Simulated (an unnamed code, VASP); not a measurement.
# CaHg2: VASP beside the unnamed code, part 2 of 2

One calculation is typed for both programs; each brings its own data sets. How far apart do they land? The cell is taken from a series of runs on this material, whose earlier steps may have relaxed, scaled, displaced or heated it; both programs get it as it stands.

VASP 6.6.1 and the unnamed code.

So far: Starting point; VASP: relaxation of cell and atoms, PBEsol.

**3. The unnamed code: relaxation of cell and atoms, PBEsol**

Level of this step: the unnamed code beside VASP: Kohn-Sham DFT, plane waves, PBEsol (unnamed code).

The unnamed code runs on its PAW soft_1 files.

The same cell, functional, mesh and smearing now go to the unnamed code, which takes its cutoff from its data sets.

input.yaml reads:

```yaml
crystal:
  lattice:
    - [4.9043505188, 0.0, 0.0]
    - [-2.4521752594, 4.2472921383, 0.0]
    - [0.0, 0.0, 3.5013233728]
  atoms:
    - { symbol: Ca, position: [0.0, 0.0, 0.0] }
    - { symbol: Hg, position: [0.3333333333, 0.6666666667, 0.5] }
    - { symbol: Hg, position: [0.6666666667, 0.3333333333, 0.5] }
kpoints:
  mp_grid: { grid: [6, 6, 8] }
hamiltonian:
  xc: pbesol
  pseudopotentials: { kind: paw, paw: { folder: soft_1 }, xc_functional: pbe }
scf:
  occupations: { method: methfessel_paxton, width: 0.2 }
output:
  forces: true
  stress: true
  eigenvalues: true
relax:
  adjacent_minimum: "off"
  f_tol: 0.001
  max_steps: 60
  cell: { stress_tol: 0.01 }
```

Launch:

```sh
$ dft run input.yaml --threads 4 --pin off --max-ram 12288MiB --backend cpu --events-out ev --progress --plain --runs-dir out
```

Numbers of over 12 decimals in the logs are rounded to 6 here.

Output:

```text
Engine: dft, x86_64-unknown-linux-gnu
Pseudopotentials: kind: paw
Pseudopotential: Ca, paw, valence charge 10, recommended cutoff 420 eV (normal), soft_1/Ca.paw
Pseudopotential: Hg, paw, valence charge 20, recommended cutoff 420 eV (normal), soft_1/Hg.paw
Functional definition: PBEsol
  exchange = pbesol_x
  correlation = pbesol_c
Crystal: 3 atoms, lattice volume = 72.933 Å³
Basis set: ecut = 420 eV, 1421 PW (Γ), exchange–correlation on 72×72×48 points (8 copies of the dense FFT grid, shifted against one another)
Bands: 30, of which v1, the nominal top of the filled ones, is band 25 counted from 1 (24 counted from 0)
Symmetry: 24 space group operations
Space group: P6/mmm (ITA 191), of the structure as read, at distance tolerance 4.2e-5 Å
k-points: 35 of 288
Non-local potential: Ca, projectors of the file, l = 0: 3, l = 1: 2, l = 2: 2
Non-local potential: Hg, projectors of the file, l = 0: 3, l = 1: 2, l = 2: 2, l = 3: 1
PAW form: soft (Blöchl's): semilocal exchange-correlation on the pseudo side does not see the compensation charge
PAW frozen core: Ca, regenerated for the run's functional, and the local potential with it (the file was generated under x = pbe(κ = 0.804, μ = 0.219515), c = pbe(β = 0.066725))
PAW frozen core: Hg, regenerated for the run's functional, and the local potential with it (the file was generated under x = pbe(κ = 0.804, μ = 0.219515), c = pbe(β = 0.066725))
PAW one-centre angular grid: Ca, 110 points (default); XC on 64 Gauss nodes
PAW one-centre angular grid: Hg, 590 points (default); XC on 64 Gauss nodes
Initial density: superposition of atomic densities (chi_scale 0.1, normalization cell, long waves kept (reshape's long-wave potential 0.00 eV rms))
Initial wavefunctions: pseudopotential atomic-orbital guess
Functional: x = pbesol(κ = 0.804, μ = 0.123457), c = pbesol(β = 0.046)
SCF iter   1: F=—  HF=-29139.266406 eV  |F-HF|=—  |Δ(HF+E_count)|=         —  Δρ=1.01e-1  dr2=1.72e1  ethr=3.10e-3  ⟨swp⟩=7.5  Hψ=4882  notcnv=0
preconditioner: auto → Kerker (q_TF=auto, 2.562 Å⁻¹)  [metal: Δε(μ)=0.054 eV  Ē_g=5.698 eV  σ=0.200 eV  W_gap=0.22  n_scr=20 (ndim 8)  ℏωp=22.2 eV  f_vac=0.000  D(μ)=2.80/eV (n_scr^D=26)]
SCF iter   2: F=—  HF=-29135.969737 eV  |F-HF|=—  |Δ(HF+E_count)|=    3.30e0  S|Δr|=    0.00e0  Δρ=3.26e-2  dr2=2.11e0  ethr=3.10e-3  ⟨swp⟩=3.0  Hψ=2326  notcnv=0
SCF iter   3: F=—  HF=-29135.432094 eV  |F-HF|=—  |Δ(HF+E_count)|=   5.38e-1  S|Δr|=    0.00e0  Δρ=1.37e-2  dr2=3.77e-1  ethr=3.10e-3  ⟨swp⟩=2.2  Hψ=1494  notcnv=0  defer=7
SCF iter   4: F=—  HF=-29135.319538 eV  |F-HF|=—  |Δ(HF+E_count)|=   1.13e-1  S|Δr|=    0.00e0  Δρ=3.79e-3  dr2=1.32e-2  ethr=7.54e-4  ⟨swp⟩=2.5  Hψ=1600  notcnv=0  defer=8
SCF iter   5: F=—  HF=-29135.316379 eV  |F-HF|=—  |Δ(HF+E_count)|=   3.16e-3  S|Δr|=    0.00e0  Δρ=9.82e-4  dr2=1.41e-3  ethr=2.63e-5  ⟨swp⟩=2.7  Hψ=1748  notcnv=0  defer=8
SCF iter   6: F=—  HF=-29135.316266 eV  |F-HF|=—  |Δ(HF+E_count)|=   1.13e-4  S|Δr|=    0.00e0  Δρ=3.85e-4  dr2=2.19e-4  ethr=2.82e-6  ⟨swp⟩=2.0  Hψ=1117  notcnv=0  defer=8
SCF iter   7: F=—  HF=-29135.316217 eV  |F-HF|=—  |Δ(HF+E_count)|=   4.86e-5  S|Δr|=    0.00e0  Δρ=9.31e-5  dr2=1.27e-5  ethr=4.38e-7  ⟨swp⟩=2.0  Hψ=1443  notcnv=0  defer=8
SCF iter   8: F=—  HF=-29135.316216 eV  |F-HF|=—  |Δ(HF+E_count)|=   1.13e-6  S|Δr|=    0.00e0  Δρ=2.88e-5  dr2=5.18e-7  ethr=2.54e-8  ⟨swp⟩=2.0  Hψ=1612  notcnv=0  defer=9
SCF iter   9: F=-29135.316216 eV  HF=-29135.316216 eV  |F-HF|=3.37e-9  |Δ(HF+E_count)|=   8.25e-9  S|Δr|=    0.00e0  Δρ=4.63e-6  dr2=1.99e-8  ethr=2.00e-10  ⟨swp⟩=7.5  Hψ=4781  notcnv=0
SCF 1 converged in 9 iterations: F = -29135.316216 eV  dr2 = 1.99e-8
  greatest PAW one-centre occupation: 1.000 electrons in one spin orbital (limit 2), on the Hg atom at site 2 (counted from 0), in its partial waves of l = 0
relax step   1: F+E_penalty+E_count = -29135.31621615 eV  Δ(F+E_penalty+E_count) = +0.000e0 eV  max|allowed force component| = 1.295e-16 eV/Å  Δτ_max = 0.0000 Å  P = -0.157 GPa  Ω = 72.933 Å³  (9 SCF iters, dr2 threshold 1.00e-7 eV, accepted)
[...]
relax step   2: F+E_penalty+E_count = -29135.31636090 eV  Δ(F+E_penalty+E_count) = -1.447e-4 eV  max|allowed force component| = 1.789e-16 eV/Å  Δτ_max = 0.0000 Å  P = +0.062 GPa  Ω = 72.691 Å³  energy of the carried Pulay correction = +4.714e-5 eV  (5 SCF iters, dr2 threshold 1.10e-7 eV, accepted)
[...]
relax step   3: F+E_penalty+E_count = -29135.31636373 eV  Δ(F+E_penalty+E_count) = -2.828e-6 eV  max|allowed force component| = 3.084e-17 eV/Å  Δτ_max = 0.0000 Å  P = +0.001 GPa  Ω = 72.762 Å³  energy of the carried Pulay correction = +3.347e-5 eV  (5 SCF iters, dr2 threshold 1.59e-8 eV, accepted)
[...]
relax step   4: F+E_penalty+E_count = -29135.31632816 eV  Δ(F+E_penalty+E_count) = +3.557e-5 eV  max|allowed force component| = 3.701e-17 eV/Å  Δτ_max = 0.0000 Å  P = +0.001 GPa  Ω = 72.762 Å³  stress off target by 2.58e-3 GPa  SCF on the basis re-selected at this cell (its energy is not comparable with the rows above)  (6 SCF iters)
basis re-selected at this cell: Δ(F+E_penalty+E_count) = +3.557e-5 eV, ΔP = +0.000 GPa vs the last step (what re-selecting the basis moved, of the pressure what is left beyond the Pulay correction that the steps carried, after the strain that the cell walked since its last selection, with what the two solves' SCF thresholds leave and, on support functions, any second-order correction that the steps lacked; it is no m [...]
SCF converged after 6 iterations
Stability not checked: this state was not tested for a lower state beside it, because cold or Methfessel-Paxton smearing, or corrected tetrahedra, fill the levels in a way that the test cannot read (fill_not_monotonic; see scf.lower_state_search)
Free energy (F): -29135.316328 eV
Harris-Foulkes:  -29135.316328 eV  (|F-HF|=3.64e-12)
Internal energy: -29135.311229 eV  (E = F + TS)
E sigma→0 (E₀):  -29135.315053 eV
Entropy (-TS):   -0.005099 eV (-1.700 meV/atom)
Fermi energy:    12.988699 eV
--- Per-component energies (eV) ---
  E_band       = -960.422300
  E_kinetic    = 1404.651469
  E_local      = -6299.852591  (includes V_loc(G=0)·N_el)
  E_nonlocal   = 260.382721
  E_hartree    = 2658.326005
  E_xc         = -546.338365
  E_vxc        = -658.576383  (∫ρ·V_xc dr)
  E_paw        = -20467.110279  (= ΣΔE_a)
  E_vpaw       = -983.680321  (= ΣTr[D̂ρ^β])
  E_aug_tail   = 0.000837  (compensation charges beyond the density's cutoff)
  E_ewald      = -6146.147240
  E_core_change = 0.776214  (= ΣΔE_core)
  E_smearing   = -0.005099  (= −TS)
  E_closure    = -0.000000  (closes the sum)
  Σ components = -29135.316328   (vs F -29135.316328, Δ=0.00e0)
--- Forces (eV/Å), atoms counted from 1 ---
  atom   1  Ca     0.00000000     0.00000000     0.00000000
  atom   2  Hg     0.00000000     0.00000000    -0.00000000
  atom   3  Hg    -0.00000000    -0.00000000     0.00000000
  max |Σ_I F_I| component: 1.85e-17 eV/Å
--- Stress (GPa, compression-positive) ---
       -0.000396      -0.000000       0.000000
       -0.000000      -0.000396       0.000000
        0.000000       0.000000       0.002583
  P = ⅓ Tr σ = 0.0006 GPa (0.006 kbar)
--- Band table (eV; the first three rows and the last of 35) ---
  k-point 0: bands = [... 21 lower, 6.3405, 6.3405, 12.9986, 12.9986, 13.3410, 14.2504, 17.0950, 17.0950, ... 1 higher]
  k-point 1: bands = [... 21 lower, 6.3100, 6.3100, 13.2648, 13.2648, 13.4711, 14.3817, 16.3172, 16.3172, ... 1 higher]
  k-point 2: bands = [... 21 lower, 6.2370, 6.2685, 13.3614, 13.8982, 14.0033, 14.0033, 15.6548, 15.6548, ... 1 higher]
  k-point 34: bands = [... 21 lower, 7.0112, 9.2713, 9.2713, 12.4458, 12.7053, 12.7053, 16.3835, 16.8808, ... 1 higher]
--- Relaxed structure (3 steps of the walk, 3 accepted, 1 SCFs on fresh bases) ---
  F+E_penalty+E_count = -29135.31632816 eV   max|allowed force component| = 3.701e-17 eV/Å   (the final SCF, on the basis selected at the relaxed cell)
  cell:  # Å, volume = 72.7616 Å³
    - [4.898492, 0.0, 0.0]
    - [-2.449246, 4.242219, 0.0]
    - [0.0, 0.0, 3.501443]
  atoms:
    - { symbol: Ca, position: [0, 0, 0.0] }
    - { symbol: Hg, position: [0.333333, 0.666667, 0.500000] }
    - { symbol: Hg, position: [0.666667, 0.333333, 0.500000] }
```

Elapsed: 3.1 s, on 4 threads of Intel Xeon Platinum 8375C at 2.90GHz (Ice Lake), shared host; peak memory 0.45 GiB.

**4. Comparison**

Known differences besides the potentials themselves: the data sets hold 50 valence electrons in the unnamed code (on its PAW soft_1 files) and 34 in VASP; the cutoff is 420 eV in the unnamed code and 600 eV in VASP; the unnamed code makes its cores anew for this functional, VASP keeps those of its PBE data sets; the unnamed code adds a Pulay correction to the stress that steers its cell, VASP none. Total energies have different zeros and are not compared.

Both answers:

```csv
quantity,unnamed code,VASP,difference
volume (Å³),72.76,73.21,-0.61 %
"edge a after relaxation, in the typed setting (Å)",4.899,4.911,-0.25 %
"edge c after relaxation, in the typed setting (Å)",3.501,3.505,-0.11 %
```

**5. Outcome**

```json
{
  "difference in volume (relaxation of cell and atoms, PBEsol)": "-0.61 %"
}
```

In words: The difference in volume is -0.61 % (relaxation of cell and atoms, PBEsol), within the 1.2 % picked in this series as the mark of a large difference, as far as the stopping tolerances let one tell. The data sets hold unlike numbers of valence electrons (50 in the unnamed code and 34 in VASP), so part of the differences may come from the potentials. Such differences can come from data sets, numerical settings and the points named under the comparisons, not from the functional's error against experiment.

[Lines on the potential files, build, host, timing and source positions are cut from VASP's logs without a mark.]

[Logs are printed without paths, hosts, clocks, repeated set-up lines and the standing remarks that a program may print on its own settings, such as how far it seeks lower states.]

[Hosts, paths, dates, database ids (printed as entryN), source tags and the programs' standing remarks are cut or masked in the printed files.]

[VASP runs that did not converge can be left out without a line of their own.]
